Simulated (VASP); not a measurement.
ZrRh4 (a cell with a defect), 15 atoms in the cell. The cell holds a defect, 15 atoms: a = 5.548 Å, b = 7.847 Å, c = 5.548 Å, α = 90.00°, β = 90.00°, γ = 90.00°. 

- Program: VASP 6.6.1
- Task: single point
- Functional: LDA
- Potentials or basis: VASP PAW LDA potentials, release 64 (Zr_sv, Rh_pv)
- Cutoff: 520 eV
- k mesh: 3 × 2 × 3
- Occupations: fermi-dirac, width 0.05 eV
- Spin: no spin polarisation
- Dipole correction: no
- Further INCAR settings: LREAL = Auto; ALGO = Fast; EDIFF = 1e-07; NBANDS = 121

Potentials or basis: VASP PAW LDA potentials, release 64 (Zr_sv, Rh_pv).

Launch:

```console
$ cat potpaw_LDA.64/Zr_sv/POTCAR potpaw_LDA.64/Rh_pv/POTCAR > POTCAR
$ mpirun -np 1 vasp_std > vasp.out
```

Hardware: 1 thread of AMD EPYC 9R45 96-Core Processor (Zen 5), with other jobs on the host.

Estimate the wall time of this run.

Wall time 6.9 min on 1 thread of AMD EPYC 9R45 96-Core Processor (Zen 5), with other jobs on the host, peak memory 0.33 GiB. Counts: scf iterations 26, k points 10.
